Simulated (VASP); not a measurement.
Input of a VASP 6.6.1 run:

INCAR

```
ALGO = Normal
EDIFF = 1E-6
ENCUT = 520
GGA = PS
ISIF = 2
ISMEAR = -1
LASPH = T
LCHARG = F
LREAL = F
LWAVE = F
NBANDS = 31
NELM = 80
PREC = Accurate
SIGMA = 0.05
```

Contents of KPOINTS:

```
k-points
0
Gamma
  9 9 9
```

File POSCAR:

```
InAg3
1.0
    4.1440000000      0.0414400000      0.0414400000
    0.0414400000      4.1440000000      0.0414400000
    0.0414400000      0.0414400000      4.1440000000
In Ag
1 3
Direct
    0.0000000000      0.0000000000      0.0000000000
    0.0000000000      0.5000000000      0.5000000000
    0.5000000000      0.0000000000      0.5000000000
    0.5000000000      0.5000000000      0.0000000000
```

Potentials or basis: VASP PAW PBE potentials, release 64 (In_d, Ag).

The run is started by

```console
$ cat potpaw_PBE.64/In_d/POTCAR potpaw_PBE.64/Ag/POTCAR > POTCAR
$ mpirun -np 1 vasp_std > vasp.out
```

(1) What does it give for the band gap on the k mesh?

(2) What does it give for the pressure?

## Answers

(1) zero (bands 23 and 24 overlap by 4.12 eV).

(2) -0.2 GPa.

Caveat: the cell differs from its parent crystal (equal xy, yz and zx shear strains of +2 %); the PAW data sets were made with another functional, which shifts forces and pressure a little; spin-orbit coupling is left out, which moves the levels of the heavy elements.

The PBEsol single point behind this (4 atoms in its input) took 2.7 min of wall time on one MPI rank of AMD EPYC 7R13. The host was shared, so the time is rough.
